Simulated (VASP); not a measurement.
Input:

```
CELL_PARAMETERS angstrom
      0.00000     2.57661     2.57661
      2.57661     0.00000     2.57661
      2.57661     2.57661     0.00000
ATOMIC_POSITIONS crystal
  Be 0.00000 0.00000 0.00000
  Se 0.25000 0.25000 0.25000
```

Computed with SCAN meta-GGA, VASP's PBE PAW potentials (set 64) (plane waves; VASP). Run with 520 eV cut-off, 10×10×10 Γ-centred mesh, tetrahedra with Blöchl corrections, potentials Be Se.

Give the energies of bands 2 to 7 at the high-symmetry points, in eV from the valence-band maximum.

```tsv
band	Γ	X	U	L	W
2	0.00	-5.21	-4.78	-5.83	-4.54
3	0.00	-2.70	-4.07	-1.09	-3.86
4	0.00	-2.70	-2.25	-1.09	-3.31
5	5.03	3.10	4.25	4.90	6.62
6	5.60	4.68	7.40	6.56	7.90
7	5.60	12.71	10.52	6.56	8.02
```

The gap is indirect, 3.10 eV, from the valence maximum at Γ to the conduction minimum at X.

Measured: gap 4.00 eV (computed value off by -0.90 eV), as given by Das et al., (2018), arXiv:1807.05623.

The compound is BeSe in the zinc blende structure. It was relaxed first.
